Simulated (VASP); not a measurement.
# A VASP study of FeP (r2SCAN): structure first, properties next

Wanted: the relaxed cell of FeP and its properties. The steps: full relaxation (r2SCAN), second relaxation, single point with fields (r2SCAN), band structure (r2SCAN), total and projected DOS (r2SCAN), field gradients at the nuclei (r2SCAN), volume scan with r2SCAN, fit for r2SCAN and total energy, forces and stress (r2SCAN), changed input. The start is a cell from a database of measured crystal structures.

Calculated with VASP 6.6.1; r2SCAN, spin-polarised from a ferromagnetic start; plane waves and PAW (Fe, P).

The experiments to compare with:

“Frustration model and spin excitations in the helimagnet FeP” (2022, arxiv:2201.10358) quotes from earlier work for FeP, orthorhombic MnP-type (earlier literature study): moment of Fe (ordered moment per Fe in double-helix state) about 0.4 μB [literature value quoted in the introduction; moment in the double-helix state].

## (1) Set-up

Before any relaxation, the start is as follows. It takes space group Pnma (No. 62, orthorhombic). The conventional cell has a = 5.187 Å, b = 3.093 Å, c = 5.793 Å, α = 90.00°, β = 90.00°, γ = 90.00°. Nearest to Fe lie 6 P at 2.26 to 2.35 Å. Nearest to P lie 6 Fe at 2.26 to 2.35 Å. Farther neighbours are not listed.

Coordinates:

```xyz
8
Lattice="5.1870 0.0000 0.0000 0.0000 3.0930 0.0000 0.0000 0.0000 5.7930" Properties=species:S:1:pos:R:3 pbc="T T T"
Fe    5.1611    2.3197    1.1586
Fe    0.0259    0.7732    4.6344
Fe    2.6194    0.7732    4.0551
Fe    2.5676    2.3197    1.7379
P     4.2015    2.3197    3.3020
P     0.9855    0.7732    2.4910
P     3.5790    0.7732    0.4055
P     1.6080    2.3197    5.3875
```

## (2) Full relaxation (r2SCAN)

The start need not lie at this functional's minimum. ISIF = 3 frees volume, shape and positions, and EDIFFG sets the threshold on forces and stress at which the search stops. r2SCAN adds the kinetic-energy density, costs more than a GGA and is run with LASPH.

INCAR

```
SYSTEM = FeP
PREC = Accurate
ENCUT = 400
EDIFF = 1E-06
NELM = 100
ISMEAR = 0
SIGMA = 0.05
LREAL = .FALSE.
ALGO = Normal
METAGGA = R2SCAN
LASPH = .TRUE.
NBANDS = 45
ISPIN = 2
MAGMOM = 3 3 3 3 0 0 0 0
LMAXMIX = 4
LORBIT = 11
LWAVE = .FALSE.
LCHARG = .FALSE.
KPAR = 4
IBRION = 2
NSW = 60
ISIF = 3
EDIFFG = -0.01
```

POSCAR

```
FeP
1.0
    5.1870000000      0.0000000000      0.0000000000
    0.0000000000      3.0930000000      0.0000000000
    0.0000000000      0.0000000000      5.7930000000
Fe P
4 4
Direct
    0.9950000000      0.7500000000      0.2000000000
    0.0050000000      0.2500000000      0.8000000000
    0.5050000000      0.2500000000      0.7000000000
    0.4950000000      0.7500000000      0.3000000000
    0.8100000000      0.7500000000      0.5700000000
    0.1900000000      0.2500000000      0.4300000000
    0.6900000000      0.2500000000      0.0700000000
    0.3100000000      0.7500000000      0.9300000000
```

KPOINTS

```
Automatic mesh
0
Gamma
4 6 4
0 0 0
```

Potentials, in the order of the species: Fe and P (PBE family, release 64).

Started as:

```console
$ mpirun -np 4 vasp_std
```

What it wrote:

```text
[banner, memory and clock lines left out]
running    4 mpi-ranks, on    1 nodes
 distrk:  each k-point on    1 cores,    4 groups
 distr:  one band on    1 cores,    1 groups

 POSCAR found type information on POSCAR FeP
 POSCAR found :  2 types and       8 ions
|                                                                             |
|               ----> ADVICE to this user running VASP <----                  |
|                                                                             |
|     You enforced a specific xc type in the INCAR file but a different       |
|     [... a line on the potential file left out ...]
|     I HOPE YOU KNOW WHAT YOU ARE DOING!                                     |
|                                                                             |

 LDA part: xc-table for (None), standard interpolation
 POSCAR, INCAR and KPOINTS ok, starting setup
 FFT: planning ... GRIDC
 FFT: planning ... GRID_SOFT
 FFT: planning ... GRID
 WAVECAR not read
 entering main loop
       N       E                     dE             d eps       ncg     rms          rms(c)
DAV:   1     0.339572983220E+03    0.33957E+03   -0.18501E+04  6480   0.111E+03
DAV:   2    -0.709834199221E+02   -0.41056E+03   -0.38167E+03  6535   0.298E+02
DAV:   3    -0.106683486900E+03   -0.35700E+02   -0.33202E+02  7296   0.101E+02
DAV:   4    -0.108257339436E+03   -0.15739E+01   -0.15505E+01  8516   0.207E+01
DAV:   5    -0.108306583381E+03   -0.49244E-01   -0.49188E-01  8238   0.335E+00    0.366E+01
DAV:   6    -0.108100037167E+03    0.20655E+00   -0.81504E+01  8381   0.121E+02    0.363E+01
DAV:   7    -0.953781200178E+02    0.12722E+02   -0.32834E+01  7592   0.871E+01    0.119E+01
DAV:   8    -0.964183357886E+02   -0.10402E+01   -0.40225E+00  7748   0.838E+00    0.575E+00
DAV:   9    -0.964333960380E+02   -0.15060E-01   -0.28334E-01  8971   0.606E+00    0.250E+00
DAV:  10    -0.964781802666E+02   -0.44784E-01   -0.79941E-02  9852   0.269E+00    0.175E+00
DAV:  11    -0.965164277947E+02   -0.38248E-01   -0.40650E-02  9879   0.213E+00    0.123E+00
DAV:  12    -0.965411517943E+02   -0.24724E-01   -0.57563E-02  9974   0.228E+00    0.577E-01
DAV:  13    -0.965458650441E+02   -0.47132E-02   -0.12046E-02  9577   0.990E-01    0.328E-01
DAV:  14    -0.965473031795E+02   -0.14381E-02   -0.21583E-03  9885   0.468E-01    0.165E-01
DAV:  15    -0.965475190782E+02   -0.21590E-03   -0.50151E-04  8161   0.195E-01    0.713E-02
DAV:  16    -0.965476076210E+02   -0.88543E-04   -0.22347E-04  9397   0.150E-01    0.370E-02
DAV:  17    -0.965476225238E+02   -0.14903E-04   -0.44198E-05  9448   0.739E-02    0.138E-02
DAV:  18    -0.965476264619E+02   -0.39381E-05   -0.48948E-06  7046   0.212E-02    0.635E-03
DAV:  19    -0.965476269785E+02   -0.51661E-06   -0.76587E-07  3867   0.876E-03
   1 F= -.96547627E+02 E0= -.96545952E+02  d E =-.965476E+02  mag=     2.1108
 curvature:   0.00 expect dE= 0.000E+00 dE for cont linesearch  0.000E+00
 trial: gam= 0.00000 g(F)=  0.297E-01 g(S)=  0.527E+00 ort = 0.000E+00 (trialstep = 0.100E+01)
 search vector abs. value=  0.556E+00
 bond charge predicted
       N       E                     dE             d eps       ncg     rms          rms(c)
DAV:   1    -0.997098752394E+02   -0.31622E+01   -0.57904E+01  7344   0.795E+01    0.195E+01
DAV:   2    -0.995551503669E+02    0.15472E+00   -0.19219E+01  8086   0.674E+01    0.140E+01
DAV:   3    -0.965450056332E+02    0.30101E+01   -0.66135E+00  7726   0.433E+01    0.456E+00
DAV:   4    -0.964751153482E+02    0.69890E-01   -0.82748E-01  8759   0.515E+00    0.169E+00
DAV:   5    -0.964526470807E+02    0.22468E-01   -0.37537E-02  9332   0.241E+00    0.104E+00
DAV:   6    -0.964524478453E+02    0.19924E-03   -0.60548E-03  7390   0.522E-01    0.675E-01
DAV:   7    -0.964507121070E+02    0.17357E-02   -0.31653E-03  7224   0.323E-01    0.223E-01
DAV:   8    -0.964507425110E+02   -0.30404E-04   -0.26346E-04  9713   0.147E-01    0.963E-02
DAV:   9    -0.964507459553E+02   -0.34444E-05   -0.35082E-05  7828   0.392E-02    0.348E-02
DAV:  10    -0.964507452190E+02    0.73637E-06   -0.28526E-06  6280   0.204E-02
   2 F= -.96450745E+02 E0= -.96450035E+02  d E =0.968818E-01  mag=     1.9380
[... from here on, the cycles between the ionic steps are left out ...]
   3 F= -.96675842E+02 E0= -.96674694E+02  d E =-.128215E+00  mag=     1.9918
   4 F= -.96675858E+02 E0= -.96674718E+02  d E =-.128231E+00  mag=     1.9899
   5 F= -.96686237E+02 E0= -.96685327E+02  d E =-.103794E-01  mag=     1.9577
   6 F= -.96689956E+02 E0= -.96689251E+02  d E =-.140984E-01  mag=     1.9423
   7 F= -.96691657E+02 E0= -.96690977E+02  d E =-.170128E-02  mag=     1.9406
   8 F= -.96691715E+02 E0= -.96691032E+02  d E =-.175940E-02  mag=     1.9408
   9 F= -.96692017E+02 E0= -.96691358E+02  d E =-.301489E-03  mag=     1.9396
  10 F= -.96692153E+02 E0= -.96691487E+02  d E =-.437963E-03  mag=     1.9400
  11 F= -.96692152E+02 E0= -.96691485E+02  d E =-.436747E-03  mag=     1.9400
  12 F= -.96692312E+02 E0= -.96691639E+02  d E =-.159797E-03  mag=     1.9404
 trial-energy change:   -0.000160  1 .order   -0.000161   -0.000228   -0.000093
 step:   1.6080(harm=  1.6080)  dis= 0.00223  next Energy=   -96.692344 (dE=-0.192E-03)
 bond charge predicted
       N       E                     dE             d eps       ncg     rms          rms(c)
DAV:   1    -0.966923144548E+02   -0.30130E-05   -0.14386E-02  6826   0.533E-01    0.628E-02
DAV:   2    -0.966923723064E+02   -0.57852E-04   -0.52717E-04 10314   0.217E-01    0.492E-02
DAV:   3    -0.966923468450E+02    0.25461E-04   -0.88840E-05  8101   0.138E-01    0.214E-02
DAV:   4    -0.966923460590E+02    0.78601E-06   -0.10798E-05  8683   0.264E-02    0.911E-03
DAV:   5    -0.966923463924E+02   -0.33344E-06   -0.10021E-06  3624   0.886E-03
  13 F= -.96692346E+02 E0= -.96691670E+02  d E =-.194335E-03  mag=     1.9407
 curvature:  -1.06 expect dE=-0.155E-04 dE for cont linesearch -0.533E-07
 trial: gam= 0.10070 g(F)=  0.900E-05 g(S)=  0.562E-05 ort = 0.398E-05 (trialstep = 0.109E+01)
 search vector abs. value=  0.186E-04
 reached required accuracy - stopping structural energy minimisation
```

Run time: 8.3 min. Hardware: 4 MPI ranks of Intel Xeon 6975P-C (Granite Rapids), shared host; peak memory 1.2 GiB.

Lines that name or quote the potential files are left out of all logs, and their timing lines are given in words.

From OUTCAR (step 2):

```text
ion  position               nearest neighbor table
   1  0.995  0.750  0.200-   8 2.26   6 2.28   6 2.28   7 2.34   7 2.34   5 2.35   4 2.66   4 2.66
                             2 2.79   2 2.79
   2  0.005  0.250  0.800-   7 2.26   5 2.28   5 2.28   8 2.34   8 2.34   6 2.35   3 2.66   3 2.66
                             1 2.79   1 2.79
   3  0.505  0.250  0.700-   6 2.26   8 2.28   8 2.28   5 2.34   5 2.34   7 2.35   2 2.66   2 2.66
                             4 2.79   4 2.79
   4  0.495  0.750  0.300-   5 2.26   7 2.28   7 2.28   6 2.34   6 2.34   8 2.35   1 2.66   1 2.66
                             3 2.79   3 2.79
   5  0.810  0.750  0.570-   4 2.26   2 2.28   2 2.28   3 2.34   3 2.34   1 2.35   6 2.63   6 2.63

  LATTYP: Found a simple orthorhombic cell.
 ALAT       =     3.0930000000
 B/A-ratio  =     1.6770126091
 C/A-ratio  =     1.8729388943

 Subroutine GETGRP returns: Found  8 space group operations
 (whereof  2 operations were pure point group operations)

The static configuration has the point symmetry S_2 .
 The point group associated with its full space group is D_2h.

 Found     36 irreducible k-points:

   k-points           NKPTS =     36   k-points in BZ     NKDIM =     36   number of bands    NBANDS=     45

   dimension x,y,z NGX =    36 NGY =   20 NGZ =   40
   dimension x,y,z NGXF=    72 NGYF=   40 NGZF=   80

   ENCUT  =  400.0 eV  29.40 Ry    5.42 a.u.   8.46  5.04  9.45*2*pi/ulx,y,z

   NELECT =      52.0000    total number of electrons

 k-points in reciprocal lattice and weights: Automatic mesh
   0.00000000  0.00000000  0.00000000       0.010
   0.25000000  0.00000000  0.00000000       0.021
   0.50000000  0.00000000  0.00000000       0.010
   0.00000000  0.16666667  0.00000000       0.021
   0.25000000  0.16666667  0.00000000       0.042
   0.50000000  0.16666667  0.00000000       0.021
   0.00000000  0.33333333  0.00000000       0.021
   0.25000000  0.33333333  0.00000000       0.042
   0.50000000  0.33333333  0.00000000       0.021
[...]
0.25000000  0.50000000  0.50000000       0.021
   0.50000000  0.50000000  0.50000000       0.010

 average (electrostatic) potential at core
       1 -44.6145       2 -44.6145       3 -44.6145       4 -44.6145       5 -82.5866
       6 -82.5866       7 -82.5866       8 -82.5866

 E-fermi :   9.7721

 spin component 1
 k-point     1 :       0.0000    0.0000    0.0000
  band No.  band energies     occupation
    ...
     23       8.6758      1.00000
     24       8.7288      1.00000
     25       8.7590      1.00000
     26       9.0761      1.00000
     27       9.0924      1.00000
     28       9.9291      0.00000
     29      11.1641      0.00000
     30      11.4278      0.00000
     31      12.9527      0.00000
     32      13.0849      0.00000
    ...

 k-point     2 :       0.2500    0.0000    0.0000
  band No.  band energies     occupation
    ...
     22       8.3788      1.00000
     23       8.4897      1.00000
     24       8.7790      1.00000
     25       9.0093      1.00000
     26       9.0479      1.00000
     27       9.9136      0.00003
     28      10.0412      0.00000
     29      11.7116      0.00000
     30      11.8972      0.00000
     31      11.9623      0.00000
    ...

 k-point     3 :       0.5000    0.0000    0.0000
  band No.  band energies     occupation
    ...
     22       8.1085      1.00000
     23       8.7680      1.00000
     24       8.7680      1.00000
     25       8.8978      1.00000
     26       8.8978      1.00000
     27      10.5521      0.00000
     28      10.5521      0.00000
     29      11.4715      0.00000
     30      11.4715      0.00000
     31      12.5784      0.00000
    ...

 k-point     4 :       0.0000    0.1667    0.0000
  band No.  band energies     occupation
    ...
     23       8.5888      1.00000
     24       8.7688      1.00000
     25       8.8969      1.00000
     26       8.9098      1.00000
     27       9.0680      1.00000
     28      10.0519      0.00000
     29      11.0702      0.00000
     30      11.6141      0.00000
     31      11.6417      0.00000
     32      11.8544      0.00000
    ...

 k-point     5 :       0.2500    0.1667    0.0000
  band No.  band energies     occupation
    ...
     23       8.4347      1.00000
     24       8.7624      1.00000
     25       9.0284      1.00000
     26       9.1221      1.00000
     27       9.3908      1.00000
     28      10.1668      0.00000
     29      11.1027      0.00000
     30      11.8421      0.00000
     31      12.0697      0.00000
     32      12.2701      0.00000
    ...

 k-point     6 :       0.5000    0.1667    0.0000
  band No.  band energies     occupation
    ...
     22       8.0159      1.00000
     23       8.7481      1.00000
     24       8.7481      1.00000
     25       9.0422      1.00000
     26       9.0422      1.00000
     27      10.2018      0.00000
     28      10.2018      0.00000
     29      10.9459      0.00000
     30      10.9459      0.00000
     31      12.5912      0.00000
    ...

  Total       -0.0239815      0.0004793     -0.0188656      0.0000000      0.0000000      0.0000000
  in kB       -0.4313435      0.0086207     -0.3393265      0.0000000      0.0000000      0.0000000
  external PRESSURE =      -0.2540164 kB  Pullay stress =       0.0000000 kB

  energy-cutoff  :      400.00
  volume of cell :       89.08
      direct lattice vectors                 reciprocal lattice vectors
     5.133319351 -0.000000000  0.000000000     0.194805725  0.000000000  0.000000000
    -0.000000000  3.038974931  0.000000000     0.000000000  0.329058325  0.000000000
     0.000000000  0.000000000  5.710037220     0.000000000  0.000000000  0.175130207

 POSITION                                       TOTAL-FORCE (eV/Angst)
 -----------------------------------------------------------------------------------
      0.00616      2.27923      1.15033         0.004400     -0.000000     -0.003977
      5.12716      0.75974      4.55971        -0.004400      0.000000      0.003977
      2.56050      0.75974      4.00535        -0.004400      0.000000     -0.003977
      2.57281      2.27923      1.70469         0.004400     -0.000000      0.003977
      4.15595      2.27923      3.23999         0.003357     -0.000000      0.000414
      0.97736      0.75974      2.47005        -0.003357      0.000000     -0.000414
      3.54402      0.75974      0.38497        -0.003357      0.000000      0.000414
      1.58930      2.27923      5.32507         0.003357     -0.000000     -0.000414
 -----------------------------------------------------------------------------------
    total drift:                                0.000000      0.000000     -0.000000

  FREE ENERGIE OF THE ION-ELECTRON SYSTEM (eV)
  ---------------------------------------------------
  free  energy   TOTEN  =       -96.6923463924 eV

  energy  without entropy=      -96.6909934411  energy(sigma->0) =      -96.69166992

 reached required accuracy - stopping structural energy minimisation

 total charge
# of ion       s       p       d       tot
------------------------------------------
    1        0.455   0.703   6.603   7.760
    2        0.455   0.703   6.603   7.760
    3        0.455   0.703   6.603   7.760
    4        0.455   0.703   6.603   7.760
    5        1.009   1.464   0.000   2.473
    6        1.009   1.464   0.000   2.473
    7        1.009   1.464   0.000   2.473
    8        1.009   1.464   0.000   2.473
--------------------------------------------------
tot          5.857   8.664  26.412  40.933

 magnetization (x)
# of ion       s       p       d       tot
------------------------------------------
    1        0.006  -0.001   0.540   0.545
    2        0.006  -0.001   0.540   0.545
    3        0.006  -0.001   0.540   0.545
    4        0.006  -0.001   0.540   0.545
    5       -0.003  -0.020   0.000  -0.023
    6       -0.003  -0.020   0.000  -0.023
    7       -0.003  -0.020   0.000  -0.023
    8       -0.003  -0.020   0.000  -0.023
--------------------------------------------------
tot          0.014  -0.086   2.159   2.087

[... 6 further parts left out ...]
```

The magnetic state follows from one typed start and may not be the lowest. Experiment finds antiferromagnetic order in this phase (below 120 K, arxiv:2003.10968), so this ferromagnetic run describes another state. The k-mesh is coarse for a metal. The PAW data sets were made with PBE, which is usual practice but a small mismatch for other functionals. The run keeps the 8 symmetry operations of its start, so it cannot find a distortion of lower symmetry.

Relaxation path:

```
step  energy less that of the first step (eV)  largest force (eV/Å)  pressure (GPa)  volume (Å³)
   1                                   0.0000                0.3475           -9.19        92.94
   2                                   0.0969                0.2669           15.58        84.25
   3                                  -0.1282                0.2037            0.12        89.03
   4                                  -0.1282                0.2010            0.31        88.95
   5                                  -0.1386                0.1228            0.29        88.95
   6                                  -0.1423                0.0514            0.29        88.94
   7                                  -0.1440                0.0350           -0.51        89.22
   8                                  -0.1441                0.0337           -0.38        89.17
   9                                  -0.1444                0.0074            0.37        88.91
  10                                  -0.1445                0.0160            0.12        89.00
  11                                  -0.1445                0.0174            0.10        89.01
  12                                  -0.1447                0.0101            0.00        89.05
  13                                  -0.1447                0.0059           -0.03        89.08
```

```csv
"conventional cell, symmetrised",before,after,change
a (Å),5.187,5.133,-1.0 %
b (Å),3.093,3.039,-1.7 %
c (Å),5.793,5.710,-1.4 %
volume (Å³/atom),11.62,11.13,-4.2 %
```

The atoms that moved most (Å, as changes of fractional coordinates times the final cell):

| atom | dx | dy | dz | length |
| --- | --- | --- | --- | --- |
| Fe4 | 0.032 | 0.000 | -0.008 | 0.033 |
| Fe2 | -0.032 | 0.000 | -0.008 | 0.033 |
| Fe3 | -0.032 | 0.000 | 0.008 | 0.033 |
| Fe1 | 0.032 | 0.000 | 0.008 | 0.033 |
| P7 | 0.002 | 0.000 | -0.015 | 0.015 |
| P5 | -0.002 | 0.000 | -0.015 | 0.015 |
| P8 | -0.002 | 0.000 | 0.015 | 0.015 |
| P6 | 0.002 | 0.000 | 0.015 | 0.015 |

The relaxed structure:

```xyz
8
Lattice="5.1333 0.0000 0.0000 0.0000 3.0390 0.0000 0.0000 0.0000 5.7100" Properties=species:S:1:pos:R:3 pbc="T T T"
Fe    5.1395    2.2792    1.1503
Fe   -0.0062    0.7597    4.5597
Fe    2.5605    0.7597    4.0053
Fe    2.5728    2.2792    1.7047
P     4.1560    2.2792    3.2400
P     0.9774    0.7597    2.4700
P     3.5440    0.7597    0.3850
P     1.5893    2.2792    5.3251
```

This step gave:

```yaml
electrons: 52
bands: 45
irreducible_k_points: 36
symmetry_operations: 8
free_energy_toten: -96.6923 eV
energy_at_zero_smearing: -96.6917 eV
fermi_energy: 9.772 eV
pressure: -0.02540 GPa
moment_of_the_cell_from_the_last_line_of_the_log: 1.941 μB
metallic: yes
scf_cycles_over_all_ionic_steps: 102
```

Spin moment in the PAW sphere by atom:

```csv
atom,spin moment in the PAW sphere (μB)
Fe1,0.545
Fe2,0.545
Fe3,0.545
Fe4,0.545
P5,-0.023
P6,-0.023
P7,-0.023
P8,-0.023
```

It ends with a largest force of 0.006 eV/Å and a pressure of -0.03 GPa. The volume lies -4.2 % from that of the database's start, which holds the thermal and zero-point expansion of its experiment.

(Continued in part 2 of 7.)

[Lines on the potential files, build, host, timing and source positions are cut from VASP's logs without a mark.]

[Logs are printed without paths, hosts, clocks, repeated set-up lines and the standing remarks that a program may print on its own settings, such as how far it seeks lower states.]

[Hosts, paths, dates, database ids (printed as entryN), source tags and the programs' standing remarks are cut or masked in the printed files.]

[A measured line is paired with the nearest computed mode of its activity, which favours agreement.]

[In band tables of VASP the shares of atoms and orbitals are scaled to a sum of 1 inside the atoms' spheres.]
